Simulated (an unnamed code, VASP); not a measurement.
# HfO2 in two plane-wave programs, part 2 of 3

Wanted: the spread between two codes on one cell, functional and k mesh. The cell is taken from a series of runs on this material, whose earlier steps may have relaxed, scaled, displaced or heated it; both programs get it as it stands.

VASP 6.6.1 and the unnamed code.

So far: Starting point; the unnamed code: zone-centre phonons, PBEsol, pair 1.

### 3. VASP: zone-centre phonons, PBEsol, pair 1

Level of this step: PBEsol; plane waves and PAW (O, Hf_pv) (VASP).

The same cell, functional and mesh now go to VASP, with its own data sets.

Lines of VASP's logs that name or quote its potential files are left out.

The input, INCAR:

```
SYSTEM = HfO2
PREC = Accurate
ENCUT = 600
EDIFF = 1E-08
NELM = 120
ISMEAR = 0
SIGMA = 0.01
LREAL = .FALSE.
ALGO = Normal
GGA = PS
NBANDS = 17
LASPH = .TRUE.
LORBIT = 11
LWAVE = .FALSE.
LCHARG = .FALSE.
ISIF = 2
IBRION = 8
LEPSILON = .TRUE.
GGA_COMPAT = .FALSE.
EFERMI = MIDGAP
KPAR = 2
```

The input, POSCAR:

```
HfO2
1.0
   -0.1434185708      2.4797260605      2.4797260605
    2.4797260605     -0.1434185708      2.4797260605
    2.4797260605      2.4797260605     -0.1434185708
O Hf
2 1
Direct
    0.2551869709      0.2551869709      0.2551869709
    0.7448130291      0.7448130291      0.7448130291
    0.0000000000      0.0000000000      0.0000000000
```

The input, KPOINTS:

```
Automatic mesh
0
Gamma
8 8 8
0 0 0
```

PAW data sets: O and Hf_pv (PBE family, release 64).

Started as:

```
$ mpirun -np 2 vasp_std
```

What it wrote:

```text
[banner, memory and clock lines left out]
running    2 mpi-ranks, on    1 nodes
 distrk:  each k-point on    1 cores,    2 groups
 distr:  one band on    1 cores,    1 groups

 POSCAR found type information on POSCAR O Hf
 POSCAR found :  2 types and       3 ions
|                                                                             |
|               ----> ADVICE to this user running VASP <----                  |
|                                                                             |
|     You enforced a specific xc type in the INCAR file but a different       |
|     [... a line on the potential file left out ...]
|     I HOPE YOU KNOW WHAT YOU ARE DOING!                                     |
|                                                                             |

 LDA part: xc-table for (Slater+PW92), standard interpolation
 POSCAR, INCAR and KPOINTS ok, starting setup
 FFT: planning ... GRIDC
 FFT: planning ... GRID_SOFT
 FFT: planning ... GRID
 WAVECAR not read
 entering main loop
       N       E                     dE             d eps       ncg     rms          rms(c)
DAV:   1     0.102638404294E+03    0.10264E+03   -0.13729E+04  2210   0.142E+03
DAV:   2    -0.324743298252E+02   -0.13511E+03   -0.13118E+03  2879   0.317E+02
DAV:   3    -0.367532571288E+02   -0.42789E+01   -0.42664E+01  2587   0.510E+01
DAV:   4    -0.367784608254E+02   -0.25204E-01   -0.25198E-01  2947   0.429E+00
DAV:   5    -0.367786247008E+02   -0.16388E-03   -0.16387E-03  2629   0.320E-01    0.479E+01
DAV:   6    -0.317140308133E+02    0.50646E+01   -0.21139E+01  2286   0.321E+01    0.416E+01
DAV:   7    -0.315766699648E+02    0.13736E+00   -0.75599E-01  2529   0.728E+00    0.285E+01
DAV:   8    -0.315424407793E+02    0.34229E-01   -0.28798E-01  2255   0.503E+00    0.820E+00
DAV:   9    -0.315221025469E+02    0.20338E-01   -0.59160E-02  2273   0.214E+00    0.253E+00
DAV:  10    -0.315220178095E+02    0.84737E-04   -0.32338E-03  2716   0.439E-01    0.113E-01
DAV:  11    -0.315220062696E+02    0.11540E-04   -0.16260E-04  2600   0.105E-01    0.156E-01
DAV:  12    -0.315220108059E+02   -0.45362E-05   -0.23784E-05  2547   0.357E-02    0.275E-02
DAV:  13    -0.315220112378E+02   -0.43190E-06   -0.64090E-07  2793   0.679E-03    0.641E-03
DAV:  14    -0.315220113170E+02   -0.79233E-07   -0.65687E-08  2451   0.196E-03    0.191E-03
DAV:  15    -0.315220113020E+02    0.15002E-07   -0.33200E-09  1886   0.419E-04    0.349E-04
DAV:  16    -0.315220113003E+02    0.17340E-08   -0.32133E-10  1179   0.144E-04
   1 F= -.31522011E+02 E0= -.31522011E+02  d E =0.000000E+00
 Linear response reoptimize wavefunctions to high precision
DAV:   1    -0.315220113017E+02   -0.14502E-08   -0.76607E-11  1308   0.749E-05
DAV:   2    -0.315220113017E+02   -0.31832E-11   -0.53274E-12  1141   0.207E-05
 Linear response G [H, r] |phi>, progress :
  Direction:   1
       N       E                     dE             d eps       ncg     rms
RMM:   1    -0.910275642213E+02   -0.91028E+02    0.73491E+02  3190   0.192E+02
RMM:   2    -0.904986408120E+02    0.52892E+00   -0.21784E+01  3543   0.310E+01
RMM:   3    -0.905481551883E+02   -0.49514E-01   -0.10397E+00  4410   0.425E+00
RMM:   4    -0.905543716782E+02   -0.62165E-02   -0.64923E-02  4582   0.931E-01
RMM:   5    -0.905551203881E+02   -0.74871E-03   -0.58633E-03  4620   0.219E-01
RMM:   6    -0.905551782611E+02   -0.57873E-04   -0.49541E-04  4632   0.543E-02
RMM:   7    -0.905551810899E+02   -0.28288E-05   -0.45176E-05  4595   0.149E-02
RMM:   8    -0.905551807359E+02    0.35400E-06    0.38807E-04  4172   0.454E-03
RMM:   9    -0.905551811692E+02   -0.43332E-06    0.17215E-04  3799   0.198E-03
RMM:  10    -0.905551810584E+02    0.11084E-06    0.15275E-04  3645   0.127E-03
RMM:  11    -0.905551812818E+02   -0.22341E-06    0.61704E-05  3106   0.109E-03
RMM:  12    -0.905551813772E+02   -0.95412E-07    0.25957E-05  2636   0.100E-03
RMM:  13    -0.905551813972E+02   -0.20024E-07   -0.13627E-05  2471   0.986E-04
RMM:  14    -0.905551814595E+02   -0.62299E-07    0.26081E-05  2375   0.970E-04
RMM:  15    -0.905551814075E+02    0.52031E-07    0.16526E-05  2309   0.974E-04
 Linear response G [H, r] |phi>, progress :
  Direction:   2
       N       E                     dE             d eps       ncg     rms
RMM:   1    -0.886059448661E+02   -0.88606E+02    0.74488E+02  3183   0.190E+02
RMM:   2    -0.864999059497E+02    0.21060E+01   -0.21129E+01  3611   0.309E+01
RMM:   3    -0.865204555909E+02   -0.20550E-01   -0.86164E-01  4484   0.412E+00
RMM:   4    -0.865279269351E+02   -0.74713E-02   -0.57287E-02  4662   0.922E-01
RMM:   5    -0.865284919945E+02   -0.56506E-03   -0.54677E-03  4647   0.222E-01
RMM:   6    -0.865285423212E+02   -0.50327E-04   -0.51703E-04  4678   0.587E-02
RMM:   7    -0.865285449757E+02   -0.26546E-05   -0.54520E-05  4666   0.156E-02
[...]
dielectric tensor                  component  1 :     5.792     0.142    -0.024
 Linear response to external field (no local field effect), progress :
  Direction:   2
       N       E                     dE             d eps       ncg     rms          rms(c)
RMM:   1    -0.367683367462E+00   -0.36768E+00   -0.15206E+00  4807   0.383E+00
RMM:   2    -0.375702999499E+00   -0.80196E-02   -0.10709E-02  3583   0.661E-01
RMM:   3    -0.375909167211E+00   -0.20617E-03   -0.52368E-04  3654   0.728E-02
[...]
dielectric tensor                  component  1 :     5.373     0.081     0.020
 Linear response to external field, progress :
  Direction:   2
       N       E                     dE             d eps       ncg     rms          rms(c)
RMM:   1    -0.407850035498E+00   -0.40785E+00   -0.17530E+00 10864   0.394E+00
RMM:   2    -0.415295760586E+00   -0.74457E-02   -0.12663E-02  8291   0.684E-01    0.155E+00
RMM:   3    -0.408019396031E+00    0.72764E-02   -0.90469E-03  8147   0.677E-01    0.825E-01
RMM:   4    -0.417117731204E+00   -0.90983E-02   -0.67199E-03  8521   0.615E-01    0.203E-01
RMM:   5    -0.421742854045E+00   -0.46251E-02   -0.66367E-04  9059   0.173E-01    0.115E-01
RMM:   6    -0.423983276153E+00   -0.22404E-02   -0.80366E-05  8319   0.702E-02    0.297E-02
RMM:   7    -0.424457061795E+00   -0.47379E-03   -0.43350E-06  8840   0.167E-02    0.158E-02
RMM:   8    -0.424560951103E+00   -0.10389E-03   -0.97717E-07  9205   0.746E-03    0.278E-03
RMM:   9    -0.424572743923E+00   -0.11793E-04   -0.60021E-08  9727   0.138E-03    0.152E-03
RMM:  10    -0.424578595994E+00   -0.58521E-05    0.17132E-09  9184   0.532E-04    0.515E-04
RMM:  11    -0.424578720336E+00   -0.12434E-06    0.87943E-08  8032   0.142E-04    0.169E-04
RMM:  12    -0.424578662277E+00    0.58059E-07    0.30175E-08  6473   0.869E-05    0.730E-05
RMM:  13    -0.424578508533E+00    0.15374E-06   -0.31493E-09  5029   0.771E-05    0.151E-05
RMM:  14    -0.424578494664E+00    0.13869E-07    0.62079E-09  3172   0.611E-05    0.782E-07
 change of polarisation eV/A/(eV/A) component  2 :     0.007     0.801     0.011
 dielectric tensor                  component  2 :     0.041     5.373     0.060
 Linear response to external field, progress :
  Direction:   3
       N       E                     dE             d eps       ncg     rms          rms(c)
RMM:   1    -0.407868634482E+00   -0.40787E+00   -0.17532E+00 10857   0.394E+00
RMM:   2    -0.415295415019E+00   -0.74268E-02   -0.12650E-02  8301   0.683E-01    0.155E+00
RMM:   3    -0.408019213201E+00    0.72762E-02   -0.90445E-03  8145   0.676E-01    0.825E-01
RMM:   4    -0.417118694232E+00   -0.90995E-02   -0.67192E-03  8519   0.615E-01    0.202E-01
RMM:   5    -0.421743319662E+00   -0.46246E-02   -0.66334E-04  9058   0.173E-01    0.115E-01
RMM:   6    -0.423983085170E+00   -0.22398E-02   -0.80342E-05  8309   0.702E-02    0.297E-02
RMM:   7    -0.424456990312E+00   -0.47391E-03   -0.43280E-06  8838   0.167E-02    0.157E-02
RMM:   8    -0.424560977135E+00   -0.10399E-03   -0.97798E-07  9195   0.747E-03    0.277E-03
RMM:   9    -0.424572700518E+00   -0.11723E-04   -0.58551E-08  9731   0.137E-03    0.152E-03
RMM:  10    -0.424578562450E+00   -0.58619E-05    0.85169E-09  9183   0.531E-04    0.516E-04
RMM:  11    -0.424578679052E+00   -0.11660E-06    0.88029E-08  8015   0.141E-04    0.171E-04
RMM:  12    -0.424578627686E+00    0.51367E-07    0.43824E-09  6466   0.862E-05    0.753E-05
RMM:  13    -0.424578462820E+00    0.16487E-06   -0.23059E-08  5059   0.775E-05    0.194E-05
RMM:  14    -0.424578459832E+00    0.29879E-08   -0.28466E-08  3247   0.616E-05    0.606E-07
 change of polarisation eV/A/(eV/A) component  3 :     0.016     0.002     0.801
 dielectric tensor                  component  3 :     0.089     0.012     5.373
 Linear response DOF=           2
 Linear response progress:
  Degree of freedom:   1/  2
       N       E                     dE             d eps       ncg     rms          rms(c)
RMM:   1    -0.373597758458E+00   -0.37360E+00    0.23562E-01 11172   0.375E+00
RMM:   2    -0.362696424075E+00    0.10901E-01   -0.10343E-02  7870   0.667E-01    0.660E-01
RMM:   3    -0.364003972278E+00   -0.13075E-02   -0.81083E-04  7613   0.174E-01    0.403E-01
RMM:   4    -0.366101141455E+00   -0.20972E-02   -0.65523E-04  7661   0.169E-01    0.423E-02
RMM:   5    -0.365867534060E+00    0.23361E-03   -0.33514E-05  8799   0.334E-02    0.286E-02
RMM:   6    -0.365815492096E+00    0.52042E-04   -0.19590E-06  9094   0.733E-03    0.229E-02
RMM:   7    -0.365814724220E+00    0.76788E-06   -0.12766E-07  9385   0.128E-03    0.239E-02
RMM:   8    -0.365824261482E+00   -0.95373E-05   -0.18826E-08  9040   0.139E-03    0.415E-02
RMM:   9    -0.365814119755E+00    0.10142E-04   -0.33610E-07  8798   0.331E-03    0.358E-02
RMM:  10    -0.365816794521E+00   -0.26748E-05   -0.88152E-09  9348   0.805E-04    0.151E-02
RMM:  11    -0.365816856458E+00   -0.61937E-07    0.13064E-08  9567   0.399E-04    0.628E-03
RMM:  12    -0.365816851955E+00    0.45028E-08    0.39865E-08  9703   0.178E-04    0.199E-03
 first order change of Fermi-energy   0.66498E-01
 force on displaced ion       1 direction 1 :  -9.901  -0.652  -0.652
 Born effective charge ion    1 direction 1 :  -2.754  -0.058  -0.058
 Linear response progress:
  Degree of freedom:   2/  2
       N       E                     dE             d eps       ncg     rms          rms(c)
RMM:   1    -0.233779269603E+00   -0.23378E+00    0.21702E+00  6070   0.978E+00
RMM:   2    -0.227308854044E+00    0.64704E-02   -0.28775E-02  7688   0.117E+00    0.755E-01
RMM:   3    -0.226427275123E+00    0.88158E-03   -0.99386E-04  9542   0.160E-01    0.399E-01
RMM:   4    -0.225730636074E+00    0.69664E-03   -0.12171E-04 10333   0.678E-02    0.183E-01
RMM:   5    -0.225332637897E+00    0.39800E-03   -0.24956E-05 10130   0.360E-02    0.190E-02
RMM:   6    -0.225338204887E+00   -0.55670E-05   -0.36174E-06 10501   0.106E-02    0.181E-02
RMM:   7    -0.225344660808E+00   -0.64559E-05   -0.50195E-07 10973   0.416E-03    0.141E-02
RMM:   8    -0.225344604652E+00    0.56155E-07   -0.18742E-06 10700   0.125E-03    0.389E-03
RMM:   9    -0.225341163503E+00    0.34411E-05   -0.23811E-06 10520   0.725E-04    0.723E-04
RMM:  10    -0.225341386442E+00   -0.22294E-06   -0.16775E-06 11395   0.232E-04    0.996E-05
RMM:  11    -0.225341576995E+00   -0.19055E-06   -0.98709E-07 11464   0.114E-04    0.957E-05
RMM:  12    -0.225341604397E+00   -0.27402E-07   -0.53062E-07 11697   0.608E-05    0.729E-05
RMM:  13    -0.225341612881E+00   -0.84835E-08   -0.27374E-07 11270   0.432E-05    0.291E-05
RMM:  14    -0.225341614962E+00   -0.20814E-08   -0.14272E-07 10134   0.337E-05    0.164E-05
RMM:  15    -0.225341618204E+00   -0.32415E-08   -0.70188E-08  8603   0.297E-05    0.451E-06
 first order change of Fermi-energy  -0.11181E-03
 force on displaced ion       3 direction 1 :  -3.948  -1.649  -1.649
 Born effective charge ion    3 direction 1 :   5.507   0.117   0.117
 Born effective charges drift removed
 Linear response finished
```

Hardware: 2 MPI ranks of Intel Xeon Platinum 8488C (Sapphire Rapids), shared host.

(Continued in part 3 of 3.)

[Lines on the potential files, build, host, timing and source positions are cut from VASP's logs without a mark.]

[Logs are printed without paths, hosts, clocks, repeated set-up lines and the standing remarks that a program may print on its own settings, such as how far it seeks lower states.]

[Hosts, paths, dates, database ids (printed as entryN), source tags and the programs' standing remarks are cut or masked in the printed files.]

[VASP runs that did not converge can be left out without a line of their own.]
